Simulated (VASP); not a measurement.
## SrC2: Sr into a neighbouring Sr vacancy

Wanted: the minimum-energy path in SrC2 for this move: Sr into a neighbouring Sr vacancy. The start is a cell from a database of measured crystal structures.

Program: VASP 6.6.1. Level of theory: LDA; plane waves and PAW (Sr_sv, C). Results are calculated unless marked as measured.

Most raw output is cut from this account.

### Step 1. The host crystal

The structure is tetragonal, space group I4/mmm (No. 139). Conventional cell: a = 4.114 Å, b = 4.114 Å, c = 6.766 Å, α = 90.00°, β = 90.00°, γ = 90.00°. Nearest to Sr lie 10 C at 2.79 to 2.97 Å. Nearest to C lie 1 C at 1.19 Å and 5 Sr at 2.79 to 2.97 Å. Farther neighbours are not listed.

### Step 2. Relax the host

First cell and atoms are relaxed at a raised cutoff, so that later runs start from this functional's own cell.

INCAR

```
SYSTEM = SrC2
PREC = Accurate
ENCUT = 520
EDIFF = 1E-06
NELM = 120
ISMEAR = 0
SIGMA = 0.1
LREAL = .FALSE.
ALGO = Normal
GGA = CA
NBANDS = 15
LORBIT = 11
LWAVE = .FALSE.
LCHARG = .FALSE.
KPAR = 3
IBRION = 2
NSW = 40
ISIF = 3
EDIFFG = -0.02
POTIM = 0.4
```

POSCAR

```
SrC2
1.0
   -2.0571500000      2.0571500000      3.3830000000
    2.0571500000     -2.0571500000      3.3830000000
    2.0571500000      2.0571500000     -3.3830000000
Sr C
1 2
Direct
    0.0000000000      0.0000000000      0.0000000000
    0.5880000000      0.5880000000      0.0000000000
    0.4120000000      0.4120000000      0.0000000000
```

KPOINTS

```
Automatic mesh
0
Gamma
6 6 6
0 0 0
```

PAW data sets: Sr_sv and C (LDA family, release 64).

On the command line:

```bash
mpirun -np 3 vasp_std
```

Wall time 1.9 min (3 MPI ranks of AMD EPYC 7R43, shared host); peak memory 0.49 GiB; 5.6 min of CPU time.

The gap is read on the k-mesh alone, so it is an upper bound where the band edges lie off the mesh. The run keeps the 16 symmetry operations of its start, so it cannot find a distortion of lower symmetry.

Relaxation path:

```
step  energy less that of the first step (eV)  largest force (eV/Å)  pressure (GPa)  volume (Å³)
   1                                   0.0000                6.1619            2.86        57.27
   2                                   4.0028                8.4467          -17.24        59.39
   3                                   0.7307                8.1062          -13.60        58.13
   4                                  -0.0874                3.3673           -7.38        57.63
   5                                  -0.1714                1.2355           -4.91        57.50
   6                                  -0.1838                0.0360           -3.49        57.43
   7                                  -0.1839                0.0981           -3.41        57.43
   8                                  -0.2190                0.1016           -1.57        55.28
   9                                  -0.2278                0.1010            0.07        53.71
  10                                  -0.2278                0.1008            0.15        53.63
  11                                  -0.2233                0.9549           -1.00        53.50
  12                                  -0.2283                0.1379           -0.11        53.60
  13                                  -0.2293                0.0150            0.03        53.49
  14                                  -0.2294                0.0357            0.09        53.44
  15                                  -0.2294                0.0266            0.08        53.45
  16                                  -0.2294                0.0233            0.07        53.45
  17                                  -0.2293                0.1243           -0.14        53.48
  18                                  -0.2294                0.0063            0.03        53.46
```

```
conventional cell, symmetrised  before  after  change
                         a (Å)   4.114  3.997  -2.8 %
                         b (Å)   4.114  3.997  -2.8 %
                         c (Å)   6.766  6.692  -1.1 %
              volume (Å³/atom)   19.09  17.82  -6.7 %
```

The atoms that moved most (Å, as changes of fractional coordinates times the final cell):

```
atom     dx     dy      dz  length
  C2  0.000  0.000   0.038   0.038
  C3  0.000  0.000  -0.038   0.038
```

Final coordinates:

```xyz
3
Lattice="-1.9986 1.9986 3.3458 1.9986 -1.9986 3.3458 1.9986 1.9986 -3.3458" Properties=species:S:1:pos:R:3 pbc="T T T"
Sr    0.0000    0.0000    0.0000
C     0.0000    0.0000    3.9724
C     0.0000    0.0000    2.7193
```

This step gave:

| Item | Value |
| --- | --- |
| electronic cycles | 119 |
| electrons | 18 |
| free energy (TOTEN) | -21.78 eV |
| Fermi energy | 1.347 eV |
| labelled metallic, from the levels on this mesh | no |
| gap on the k-mesh | 1.282 eV |
| least direct gap on the k-mesh | 2.149 eV |

The run ended after 18 ionic steps, 0.229 eV below its first step, once forces and stress met EDIFFG = -0.02.

### Step 3. Relax the host again, on a new basis

The volume changed by more than 5 %, so the plane waves of the start no longer fit; a second relaxation removes that error.

Edit INCAR of step 2 so:

```diff
@@ -16,3 +16,3 @@
 IBRION = 2
-NSW = 40
+NSW = 30
 ISIF = 3
```

POSCAR

```
SrC2
1.0
   -1.9985832723      1.9985832723      3.3458242482
    1.9985832723     -1.9985832723      3.3458242482
    1.9985832723      1.9985832723     -3.3458242482
Sr C
1 2
Direct
    0.0000000000      0.0000000000      0.0000000000
    0.5936347932      0.5936347932      0.0000000000
    0.4063652068      0.4063652068      0.0000000000
```

KPOINTS

```
Automatic mesh
0
Gamma
7 7 7
0 0 0
```

On the command line:

```bash
mpirun -np 3 vasp_std
```

Wall time 16 s (3 MPI ranks); peak memory 0.48 GiB.

Little changed from the start: no atom moved by 0.005 Å and no cell edge by 0.1 %.

This step gave:

```
electronic cycles              : 14
Fermi energy                   : 1.348 eV
gap on the k-mesh              : 1.344 eV
least direct gap on the k-mesh : 2.255 eV
```

The start already met the threshold, so nothing moved.

### Step 4. Relax the start

System of this step: Sr7C16. The cell holds 23 atoms: 7 Sr and 16 C. Its edges and angles: a = 8.760 Å, b = 8.760 Å, c = 8.760 Å, α = 125.7°, β = 125.7°, γ = 80.4°. It derives from SrC2. Nearest the centre at fractional (0.000, 0.000, 0.250): C17 at 1.78 Å, C14 at 1.78 Å, Sr1 at 2.20 Å, C9 at 2.66 Å, C22 at 2.71 Å, C11 at 3.30 Å, C13 at 3.33 Å, C18 at 3.34 Å.

A path needs two true minima; the start is relaxed with symmetry off.

INCAR

```
SYSTEM = Sr7C16
PREC = Normal
ENCUT = 400
EDIFF = 1E-05
NELM = 120
ISMEAR = 0
SIGMA = 0.05
LREAL = Auto
ALGO = Fast
GGA = CA
NBANDS = 90
LORBIT = 11
LWAVE = .FALSE.
LCHARG = .FALSE.
NCORE = 3
IBRION = 2
NSW = 60
ISIF = 2
EDIFFG = -0.05
POTIM = 0.4
MAXMIX = 40
ISYM = 0
```

POSCAR

```
Sr7C16
1.0
   -3.9971665446      3.9971665446      6.6916484964
    3.9971665446     -3.9971665446      6.6916484964
    3.9971665446      3.9971665446     -6.6916484964
Sr C
7 16
Direct
    0.0025493066      0.0013583781      0.5029200743
    0.0029320563      0.4974068597     -0.0009952084
    0.0019986421      0.4992014824      0.5001104904
    0.5008881139      0.0015528604      0.0008069585
    0.4988719573     -0.0025629195      0.4977499961
    0.4996623283      0.5010611294      0.0015975524
    0.4993687313      0.4980560108      0.4974004068
    0.3015592983      0.2976323498      0.0025479572
    0.2918303364      0.2897735063      0.4884914084
    0.2976766486      0.7960859383     -0.0005217381
    0.2934710811      0.8015514537      0.5025163275
    0.7994261821      0.3029188277      0.0067284527
    0.7929445473      0.2957817291      0.4945909646
    0.7927258274      0.7960691110     -0.0027978268
    0.7943069886      0.7964903051      0.4974562098
    0.2025150298      0.2026648779      0.0003279054
    0.2058915758      0.2051475015      0.5037149191
    0.2042636787      0.7003862258     -0.0002165983
    0.2018678153      0.7067486428      0.4995180916
    0.6995894268      0.2026633178     -0.0031742794
    0.7023972832      0.2018501730      0.5008178134
    0.7029844078      0.6997146977     -0.0022710800
    0.7026188002      0.7013078368      0.5024893262
```

KPOINTS

```
Automatic mesh
0
Gamma
2 2 2
0 0 0
```

On the command line:

```bash
mpirun -np 3 vasp_std
```

Wall time 21 min (3 MPI ranks); peak memory 0.56 GiB.

The gap is under twice the smearing width, so the edge states are partly filled and the run can't tell a small gap from a semimetal.

Relaxation path (22 of 46):

```
step  energy less that of the first step (eV)  largest force (eV/Å)
   1                                   0.0000                2.1921
   3                                  -0.1344                0.4012
   5                                  -0.1321                1.1877
   7                                  -0.1462                0.3771
  10                                  -0.1792                0.3918
  12                                  -0.1828                0.1788
  14                                  -0.1854                0.4407
  16                                  -0.1867                0.4425
  18                                  -0.1914                0.3971
  20                                  -0.1947                0.3203
  22                                  -0.1962                0.0669
  25                                  -0.1968                0.0653
  27                                  -0.1980                0.1869
  29                                  -0.1985                0.1225
  31                                  -0.1988                0.0609
  33                                  -0.1989                0.0521
  35                                  -0.1992                0.0596
  37                                  -0.1995                0.0975
  40                                  -0.1998                0.0670
  42                                  -0.2001                0.0630
  44                                  -0.2005                0.1927
  46                                  -0.2008                0.0492
```

The atoms that moved most (Å):

```
atom      dx      dy      dz  length
  C9   0.102   0.088   0.002   0.134
 C23  -0.060  -0.072   0.033   0.099
 C10  -0.053   0.058  -0.001   0.079
 C18  -0.051   0.048   0.013   0.072
 C12   0.011  -0.066  -0.010   0.068
 C20   0.055  -0.035   0.008   0.066
 C15  -0.055  -0.034   0.003   0.065
  C8   0.001  -0.023  -0.052   0.057
```

Final coordinates:

```xyz
23
Lattice="-3.9972 3.9972 6.6916 3.9972 -3.9972 6.6916 3.9972 3.9972 -6.6916" Properties=species:S:1:pos:R:3 pbc="T T T"
Sr    1.9948    1.9945   -3.3477
Sr    2.0006   -2.0053    3.3463
Sr    3.9945   -0.0006    0.0012
Sr   -1.9992    1.9983    3.3449
Sr   -0.0022    3.9959    0.0002
Sr   -0.0085    0.0039    6.6914
Sr    1.9992    1.9991    3.3414
C    -0.0047    0.0034    3.9404
C     2.0463    2.0483    0.6255
C     1.9371   -1.9359    7.3219
C     3.9988   -0.0046    3.9716
C    -1.9466    1.9455    7.3210
C    -0.0041    3.9876    3.9712
C     0.0153   -0.0194   10.6831
C     1.9423    1.9454    7.3193
C     0.0080   -0.0177    2.6837
C     2.0535    2.0524   -0.6282
C     1.9308   -1.9356    6.0684
C     3.9950   -0.0007    2.7188
C    -1.9438    1.9386    6.0672
C     0.0044    4.0012    2.7185
C    -0.0107    0.0041    9.4266
C     1.9436    1.9418    6.0655
```

Numbers from this step:

```
electronic cycles              : 238
electrons                      : 134
free energy (TOTEN)            : -163.7076 eV
energy at zero smearing        : -163.6978 eV
Fermi energy                   : 0.0541 eV
gap on the k-mesh              : 0.02270 eV
least direct gap on the k-mesh : 0.0643 eV
```

The run ended after 46 ionic steps, 0.201 eV below its first step, once the forces on the free atoms met EDIFFG = -0.05.

### Step 5. Relax the end

The end state is relaxed in the same way, so that both ends share their errors.

INCAR is that of step 4.

POSCAR

```
Sr7C16
1.0
   -3.9971665446      3.9971665446      6.6916484964
    3.9971665446     -3.9971665446      6.6916484964
    3.9971665446      3.9971665446     -6.6916484964
Sr C
7 16
Direct
    0.0026191636      0.0001917970      0.0037002088
    0.0022606932      0.4983502771     -0.0001465307
   -0.0030780804      0.5000268660      0.5013776443
    0.5000432835      0.0008834221     -0.0013905823
    0.4941339350     -0.0013016265      0.4964044121
    0.5007438375      0.5012542591      0.0039116560
    0.5018147070      0.5006973596      0.5011120997
    0.2973173537      0.2988678435      0.0028338269
    0.2960949478      0.2928061409      0.5019936491
    0.2947699138      0.7943404710     -0.0002643253
    0.2964768775      0.7989388580      0.4992032671
    0.8003129055      0.2983246338      0.0013598662
    0.7923635439      0.2955124013      0.4987671478
    0.7955099774      0.8001749727      0.0041081399
    0.7976119705      0.7984517364      0.4998820308
    0.2021491337      0.2021996160      0.0001192789
    0.2015912096      0.2053524610      0.4985882534
    0.1956826532      0.7033096147     -0.0000018726
    0.2080610811      0.7032301113      0.5079175499
    0.7033996951      0.1987972732     -0.0016554898
    0.7031067168      0.2027116669      0.4978631289
    0.7036139916      0.7019048179     -0.0003187746
    0.7009621936      0.6996491514      0.4970866929
```

KPOINTS is that of step 4.

On the command line:

```bash
mpirun -np 3 vasp_std
```

Wall time 27 min (3 MPI ranks); peak memory 0.5 GiB; 81 min of CPU time.

Step by step (22 of 47):

```
step  energy less that of the first step (eV)  largest force (eV/Å)
   1                                   0.0000                5.6888
   3                                  -0.4123                1.1441
   5                                  -0.4179                0.5330
   8                                  -0.4396                0.3145
  10                                  -0.4555                1.0802
  12                                  -0.4700                0.4490
  14                                  -0.4724                0.2218
  16                                  -0.4731                0.1914
  19                                  -0.4747                0.2834
  21                                  -0.4775                0.2048
  23                                  -0.4804                0.2865
  25                                  -0.4820                0.0988
  27                                  -0.4827                0.1021
  29                                  -0.4868                0.2570
  32                                  -0.4875                0.3275
  34                                  -0.4895                0.1298
  36                                  -0.4899                0.1181
  38                                  -0.4901                0.1138
  40                                  -0.4909                0.1612
  43                                  -0.4927                0.0680
  45                                  -0.4928                0.1415
  47                                  -0.4932                0.0354
```

The atoms that moved most (Å):

```
atom      dx      dy      dz  length
 C11  -0.069   0.075  -0.027   0.105
 C14  -0.085  -0.050   0.007   0.099
 C16   0.060   0.064   0.007   0.089
 C21   0.067  -0.042  -0.020   0.082
 C19  -0.073   0.014   0.010   0.075
  C8   0.047   0.053  -0.005   0.071
 C22  -0.044  -0.053  -0.004   0.069
 C13   0.050  -0.036   0.022   0.065
```

The relaxed structure:

```xyz
23
Lattice="-3.9972 3.9972 6.6916 3.9972 -3.9972 6.6916 3.9972 3.9972 -6.6916" Properties=species:S:1:pos:R:3 pbc="T T T"
Sr    0.0050    0.0001   -0.0053
Sr    2.0015   -1.9942    3.3358
Sr    4.0025   -0.0059   -0.0099
Sr   -1.9978    2.0013    3.3365
Sr    0.0065    3.9914   -0.0131
Sr    0.0036   -0.0003    6.6837
Sr    2.0004    2.0059    3.3389
C     0.0641    0.0586    3.9658
C     1.9941    2.0140    0.5949
C     1.9970   -1.9890    7.3093
C     3.9348    0.0618    3.9630
C    -1.9915    1.9988    7.3055
C     0.0575    3.9436    3.9637
C    -0.0495   -0.0523   10.6573
C     2.0081    1.9848    7.3376
C     0.0610    0.0648    2.7122
C     2.0137    1.9688   -0.6617
C     2.0043   -2.0094    6.0567
C     3.9362    0.0651    2.7092
C    -1.9955    1.9920    6.0525
C     0.0572    3.9484    2.7100
C    -0.0523   -0.0476    9.4036
C     2.0019    2.0051    6.0805
```

Numbers from this step:

| Property | Result |
| --- | --- |
| electronic cycles | 279 |
| free energy (TOTEN) | -163.7079 eV |
| energy at zero smearing | -163.6980 eV |
| Fermi energy | 0.054 eV |
| gap on the k-mesh | 0.0242 eV |
| least direct gap on the k-mesh | 0.0657 eV |

The run ended after 47 ionic steps, 0.493 eV below its first step, once the forces on the free atoms met EDIFFG = -0.05.

[end of part 1 of 2]

[Lines on the potential files, build, host, timing and source positions are cut from VASP's logs without a mark.]

[Logs are printed without paths, hosts, clocks, repeated set-up lines and the standing remarks that a program may print on its own settings, such as how far it seeks lower states.]

[Hosts, paths, dates, database ids (printed as entryN), source tags and the programs' standing remarks are cut or masked in the printed files.]

[Runs that stopped without an error message from VASP are left out.]
